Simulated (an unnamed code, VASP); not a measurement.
# CoCuAs2: VASP beside the unnamed code, part 2 of 2

Wanted: the spread between two codes on one cell, functional and k mesh. The cell is invented: As first built, before any earlier steps moved the atoms (in the runner's words): it takes the CoNiAs2 structure with some of its atoms replaced by other elements, volume scaled by an estimate. It may not be a known or stable phase. The cell is taken from a series of VASP runs on this material, whose earlier steps may have relaxed, scaled or displaced it; both programs get it as it stands.

VASP 6.6.1 and the unnamed code.

So far: The starting structure; VASP: zone-centre phonons, PBE, DFT+U.

### Step 3. The unnamed code: zone-centre phonons, PBE, DFT+U

Level of this step: the unnamed code beside VASP: Kohn-Sham DFT, plane waves, PBE, DFT+U (unnamed code).

The unnamed code runs on its default PAW (the set named soft_2) files.

The same cell, functional, mesh and smearing now go to the unnamed code, which takes its cutoff from its data sets.

Input file input.yaml:

```yaml
crystal:
  lattice:
    - [3.7784642109, 0.0, 0.0]
    - [-1.8892321054, 3.2722461159, 0.0]
    - [0.0, 0.0, 5.0028693376]
  atoms:
    - { symbol: As, position: [0.66666667, 0.33333333, 0.2864389183], spin: 0.086 }
    - { symbol: As, position: [0.33333333, 0.66666667, 0.7135610817], spin: 0.086 }
    - { symbol: Cu, position: [0.0, 0.0, 0.0], spin: 0.004 }
    - { symbol: Co, position: [0.0, 0.0, 0.5], spin: -1.281 }
hamiltonian:
  xc: pbe
  pseudopotentials: { kind: paw }
  hubbard:
    sites:
      - { species: Cu, l: d, u_eff: 5.0 }
      - { species: Co, l: d, u_eff: 4.5 }
magnetization:
  spin_polarized: true
kpoints:
  mp_grid: { grid: [12, 12, 8] }
scf:
  occupations: { method: methfessel_paxton, width: 0.2 }
phonons:
  method: dfpt
  qpoints: [[0, 0, 0]]
```

On the command line:

```console
$ dft run input.yaml --threads 4 --pin off --max-ram 9216MiB --backend cpu --events-out ev --progress --plain --runs-dir out
```

Numbers of over 12 decimals in the logs are rounded to 6 here.

Output:

```text
As: projections on atomic orbitals take those of the free atom [Ar] 3d10 4s2 4p3, of charge +0.00 (hamiltonian.pseudopotentials.projection_atoms); the dataset's partial waves leave at most 1.7e-6 of an orbital's norm unspanned inside its sphere
Cu: projections on atomic orbitals take those of the free atom [Ne] 3s2 3p6 3d10 4s1, of charge +0.00 (hamiltonian.pseudopotentials.projection_atoms); the dataset's partial waves leave at most 2.0e-6 of an orbital's norm unspanned inside its sphere
Co: projections on atomic orbitals take those of the free atom [Ne] 3s2 3p6 3d7 4s2, of charge +0.00 (hamiltonian.pseudopotentials.projection_atoms); the dataset's partial waves leave at most 1.4e-6 of an orbital's norm unspanned inside its sphere
Engine: dft, aarch64-unknown-linux-gnu
Pseudopotentials: kind: paw
Pseudopotential: As, paw, valence charge 15, recommended cutoff 420 eV (normal), As.paw
Pseudopotential: Cu, paw, valence charge 19, recommended cutoff 420 eV (normal), Cu.paw
Pseudopotential: Co, paw, valence charge 17, recommended cutoff 420 eV (normal), Co.paw
Functional definition: PBE
  parameter kappa = 0.804
  parameter beta = 0.066725
  exchange = pbe_x(kappa = kappa, mu = beta*pi^2/3)
  correlation = pbe_c(beta = beta)
Crystal: 4 atoms, lattice volume = 61.856 Å³
Basis set: ecut = 420 eV, 1229 PW (Γ), exchange–correlation on 54×54×72 points (8 copies of the dense FFT grid, shifted against one another)
Bands: 41, of which v1, the nominal top of the filled ones, is band 33 counted from 1 (32 counted from 0)
Symmetry: 12 space group operations
Space group: P-3m1 (ITA 164), of the structure as read, at distance tolerance 4.0e-5 Å
Magnetic group: BNS 164.85 (UNI 1315), of the structure as read, at distance tolerance 4.0e-5 Å
k-points: 131 of 1152
Non-local potential: As, projectors of the file, l = 0: 2, l = 1: 2, l = 2: 3, l = 3: 1
Non-local potential: Cu, projectors of the file, l = 0: 3, l = 1: 2, l = 2: 3, l = 3: 1
Non-local potential: Co, projectors of the file, l = 0: 3, l = 1: 2, l = 2: 3, l = 3: 1
PAW form: soft (Blöchl's): semilocal exchange-correlation on the pseudo side does not see the compensation charge
PAW one-centre angular grid: As, 590 points (default); XC on 64 Gauss nodes
PAW one-centre angular grid: Cu, 590 points (default); XC on 64 Gauss nodes
PAW one-centre angular grid: Co, 590 points (default); XC on 64 Gauss nodes
Initial density: superposition of atomic densities (chi_scale 0.1, normalization cell)
Starting moments: Σ|m| = 1.457 μB on 4 of 4 sites
Initial wavefunctions: pseudopotential atomic-orbital guess
Functional: x = pbe(κ = 0.804, μ = 0.219515), c = pbe(β = 0.066725)
SCF 1 converged in 44 iterations: F = -21460.353293 eV  dr2 = 2.77e-8
  greatest PAW one-centre occupation: 1.002 electrons in one spin orbital (limit 2), on the Co atom at site 3 (counted from 0), in its partial waves of l = 1
k-points: 320 of 1152 (irreducible under 2 space group operations, time reversal used)
Initial density: read from a saved state, or passed on in memory by an earlier SCF of this step, an earlier step, the calling program or the single point that the run made first
Stability of the state it starts from, as read at its close in the collinear treatment: not read, because cold or Methfessel-Paxton smearing, or corrected tetrahedra, fill the levels in a way that the test cannot read (fill_not_monotonic); its run was given moments
Starting moments: Σ|m| = 1.457 μB on 4 of 4 sites; this step starts from the density that it was given
iter 1 solved again at ethr=5.37e-8 eV; its pass at ethr=3.10e-3 eV (dr2=3.55e-5 eV) is discarded
SCF iter   1: F=—  HF=-21460.353294 eV  |F-HF|=—  |Δ(HF+E_count)|=         —  Δρ=4.66e-6 (↑4.66e-6 ↓3.58e-6)  dr2=2.94e-8  dr2_m=2.31e-10  M=-0.854 μB ∫|m|=1.637 μB  β_m=0.30  ethr=5.37e-8  ⟨swp⟩=3.4  Hψ=163483  notcnv=0
preconditioner: auto → Kerker (q_TF=auto, 2.758 Å⁻¹)  [metal: Δε(μ)=0.008 eV  Ē_g=9.904 eV  σ=0.200 eV  W_gap=0.04  n_scr=22 (ndim 8)  ℏωp=25.9 eV  f_vac=0.018  D(μ)=1.78/eV (n_scr^D=8)]
spin=Collinear: Kerker preconditioning applied to the charge; magnetization (m = ρ↑ − ρ↓) channel mixes plain (no charge-response kernel on spin).
SCF iter   2: F=—  HF=-21460.353293 eV  |F-HF|=—  |Δ(HF+E_count)|=   1.38e-6  S|Δr|=    0.00e0  Δρ=1.29e-6 (↑8.15e-7 ↓1.29e-6)  dr2=1.81e-9  dr2_m=1.36e-10  M=-0.854 μB ∫|m|=1.637 μB  β_m=0.28  ethr=4.45e-11  ⟨swp⟩=2.4  Hψ=48038  notcnv=0
SCF iter   3: F=—  HF=-21460.353293 eV  |F-HF|=—  |Δ(HF+E_count)|=  8.37e-11  S|Δr|=    0.00e0  Δρ=7.24e-7 (↑7.24e-7 ↓4.26e-7)  dr2=6.57e-10  dr2_m=1.08e-10  M=-0.854 μB ∫|m|=1.637 μB  β_m=0.64  ethr=2.75e-12  ⟨swp⟩=2.0  Hψ=30639  notcnv=0
SCF iter   4: F=—  HF=-21460.353293 eV  |F-HF|=—  |Δ(HF+E_count)|=  4.07e-10  S|Δr|=    0.00e0  Δρ=4.80e-7 (↑4.80e-7 ↓4.12e-7)  dr2=2.67e-10  dr2_m=1.99e-11  M=-0.854 μB ∫|m|=1.637 μB  β_m=0.61  ethr=1.00e-12  ⟨swp⟩=2.0  Hψ=35088  notcnv=0
SCF iter   5: F=—  HF=-21460.353293 eV  |F-HF|=—  |Δ(HF+E_count)|=  5.82e-11  S|Δr|=    0.00e0  Δρ=3.78e-7 (↑3.78e-7 ↓2.81e-7)  dr2=1.45e-10  dr2_m=9.68e-12  M=-0.854 μB ∫|m|=1.637 μB  β_m=0.60  ethr=1.00e-12  ⟨swp⟩=2.0  Hψ=33823  notcnv=0
SCF iter   6: F=—  HF=-21460.353293 eV  |F-HF|=—  |Δ(HF+E_count)|=  3.27e-11  S|Δr|=    0.00e0  Δρ=2.42e-7 (↑2.42e-7 ↓1.04e-7)  dr2=3.06e-11  dr2_m=6.43e-12  M=-0.854 μB ∫|m|=1.637 μB  β_m=0.77  ethr=1.00e-12  ⟨swp⟩=2.0  Hψ=29616  notcnv=0
SCF iter   7: F=—  HF=-21460.353293 eV  |F-HF|=—  |Δ(HF+E_count)|=  1.82e-11  S|Δr|=    0.00e0  Δρ=1.61e-7 (↑1.61e-7 ↓8.89e-8)  dr2=2.76e-11  dr2_m=1.88e-12  M=-0.854 μB ∫|m|=1.637 μB  β_m=0.84  ethr=1.00e-12  ⟨swp⟩=5.0  Hψ=110824  notcnv=0
SCF iter   8: F=-21460.353293 eV  HF=-21460.353293 eV  |F-HF|=7.28e-12  |Δ(HF+E_count)|=  7.28e-12  S|Δr|=    0.00e0  Δρ=3.56e-8 (↑3.56e-8 ↓2.88e-8)  dr2=1.72e-12  dr2_m=1.98e-13  M=-0.854 μB ∫|m|=1.637 μB  ethr=1.00e-12  ⟨swp⟩=4.1  Hψ=114377  notcnv=0
SCF 2 converged in 8 iterations: F = -21460.353293 eV  dr2 = 1.72e-12
this state was not tested for a lower state beside it, because cold or Methfessel-Paxton smearing, or corrected tetrahedra, fill the levels in a way that the test cannot read (fill_not_monotonic; see scf.lower_state_search)
DFPT response loops at Γ: preconditioner auto → Kerker (q_TF=auto, 2.758 Å⁻¹) (partly filled bands, converged f_vac=0.018); β = 1.00, the filter's whole step (`scf.mixing.beta` (0.30) is not read by the response loops under this deck's `scf.mixing.preconditioner`; to damp them name `kerker` or `kerker_dos`, under which they read `scf.mixing.beta`, and type it under 1.00, their step now; both keys bind the ground state too); Broyden in place of MSR1
SCF converged after 8 iterations
Magnetization: -0.8542 μB (32.5729 up, 33.4271 down)
Absolute magnetization: 1.6466 μB (∫|ρ↑−ρ↓|, with the PAW one-centre terms)
Spin contamination: 0.3329 ħ² per cell (⟨S²⟩ above its minimum at these occupations)
Per-site moments (μB) at R_I (Å): [(0.086710, 1.001997), (0.086710, 1.001997), (0.016784, 1.031842), (-1.195131, 1.001997)]
Free energy (F): -21460.353293 eV
Harris-Foulkes:  -21460.353293 eV  (|F-HF|=7.28e-12)
Internal energy: -21460.351923 eV  (E = F + TS)
E sigma→0 (E₀):  -21460.352950 eV
Entropy (-TS):   -0.001370 eV (-0.342 meV/atom)
Fermi energy:    13.650039 eV
--- Per-component energies (eV) ---
  E_band       = -1120.543489
  E_kinetic    = 962.610783
  E_local      = -11102.805979  (includes V_loc(G=0)·N_el)
  E_nonlocal   = -478.531199
  E_hartree    = 5257.339470
  E_xc         = -406.162498
  E_vxc        = -478.292462  (∫ρ·V_xc dr)
  E_hubbard    = 2.682983  (on-site DFT+U / exact-exchange correction)
  E_vhub       = -36.992000  (the Hubbard potential's part of the band-sum identity)
  E_paw        = -6862.413880  (= ΣΔE_a)
  E_vpaw       = -501.211832  (= ΣTr[D̂ρ^β])
  E_aug_tail   = 0.000336  (compensation charges beyond the density's cutoff)
  E_ewald      = -8833.071940
  E_smearing   = -0.001370  (= −TS)
  E_closure    = -0.000000  (closes the sum)
  Σ components = -21460.353293   (vs F -21460.353293, Δ=0.00e0)
--- Band table (eV; the first three rows and the last of 640) ---
  k-point 0 ↑: bands = [... 29 lower, 13.0430, 13.1842, 14.0949, 14.0949, 15.7815, 17.2927, 17.2927, 18.0882, ... 4 higher]
  k-point 1 ↑: bands = [... 29 lower, 12.8901, 13.0719, 14.2761, 14.2761, 15.5803, 17.3132, 17.3132, 17.8788, ... 4 higher]
  k-point 2 ↑: bands = [... 29 lower, 12.6263, 12.8282, 14.6103, 14.6103, 14.9071, 17.3703, 17.3703, 18.0864, ... 4 higher]
  k-point 319 ↓: bands = [... 29 lower, 10.5328, 10.7340, 11.3703, 11.8293, 11.9922, 16.5486, 16.6799, 19.9518, ... 4 higher]
Occupation matrices written to <dir>
--- Phonons (Γ-DFPT): 6 representative perturbations + reference, on 320 of 1152 k-points (Σ response iterations 56) ---
  k mesh reduced under 2 symmetry operations, with k and −k counted as one. Each operation leaves every solved perturbation unchanged. A smaller set is not considered because the run has a Hubbard term
  ASR residual: 1.026e-4 → 0.000e0 eV/Å²; symmetrization residual: 3.328e-5 eV/Å²
  ASR residual per site (eV/Å²): 1.45e-5 1.45e-5 1.03e-4 3.69e-5
  Γ frequencies (cm⁻¹): 0.00 0.00 0.00 96.00 96.00 101.54 101.54 134.69 136.39 253.02 253.02 258.44
  non-analytic LO–TO correction: not included (Born effective charges unavailable; polar crystals: no LO–TO splitting at Γ)
--- Phonons (arbitrary-q DFPT): 1 explicit q-point ---
  q = [0, 0, 0] (of the zone-centre solve; hermiticity 7.65e-6, symmetrization 9.21e-7): 0.00 0.00 0.00 96.00 96.00 101.54 101.54 134.69 136.39 253.02 253.02 258.44
  sum rule: each row above includes the acoustic sum rule's correction from the zone centre's row sums; it moved no ω² by more than (0.66 cm⁻¹)²
```

Run time: 11 min. Hardware: 4 threads of Arm Neoverse V2, shared host; peak memory 4 GiB.

Reading the cycles: dr2 is the Hartree energy of the density residual (eV), the measure of convergence; HF is the Harris–Foulkes estimate of the energy, which meets the free energy F at convergence.

### Step 4. Side by side

Known differences besides the potentials themselves: U acts on the PAW sphere in VASP and on atomic orbitals in the unnamed code, so only states and trends compare; the data sets hold 66 valence electrons in the unnamed code (default PAW (the set named soft_2) files) and 30 in VASP; the cutoff is 420 eV in the unnamed code and 400 eV in VASP; VASP uses finite displacements, the unnamed code perturbation theory. Total energies have different zeros and are not compared.

The two programs side by side:

```tsv
quantity	unnamed code	VASP	difference
optical mode 1 to 2 (cm⁻¹)	96.0	76.2	+26.03 %
optical mode 3 to 4 (cm⁻¹)	101.5	97.6	+4.05 %
optical mode 5 (cm⁻¹)	134.7	125.8	+7.03 %
optical mode 6 (cm⁻¹)	136.4	132.4	+3.02 %
optical mode 7 to 8 (cm⁻¹)	253.0	243.5	+3.93 %
optical mode 9 (cm⁻¹)	258.4	249.4	+3.63 %
```

Modes are paired by rising frequency and degeneracy, not by their patterns, so a pair may still set unlike modes beside each other.

### Step 5. Summary of results

| Quantity | Value |
| --- | --- |
| r.m.s. difference of the optical zone-centre modes, each program's sorted by frequency (zone-centre phonons, PBE, DFT+U) | 11 cm⁻¹ |
| difference in optical mode 1 to 2 (zone-centre phonons, PBE, DFT+U) | +26.0 % |

**Reading.** The r.m.s. difference of the optical zone-centre modes, each program's sorted by frequency is 11 cm⁻¹ (zone-centre phonons, PBE, DFT+U). Among the rows given in per cent, the largest difference of the zone-centre phonons, PBE, DFT+U pair is in optical mode 1 to 2, +26.0 %. How closely two codes agree says nothing of how well the functional describes the real material.

[Lines on the potential files, build, host, timing and source positions are cut from VASP's logs without a mark.]

[Logs are printed without paths, hosts, clocks, repeated set-up lines and the standing remarks that a program may print on its own settings, such as how far it seeks lower states.]

[Hosts, paths, dates, database ids (printed as entryN), source tags and the programs' standing remarks are cut or masked in the printed files.]
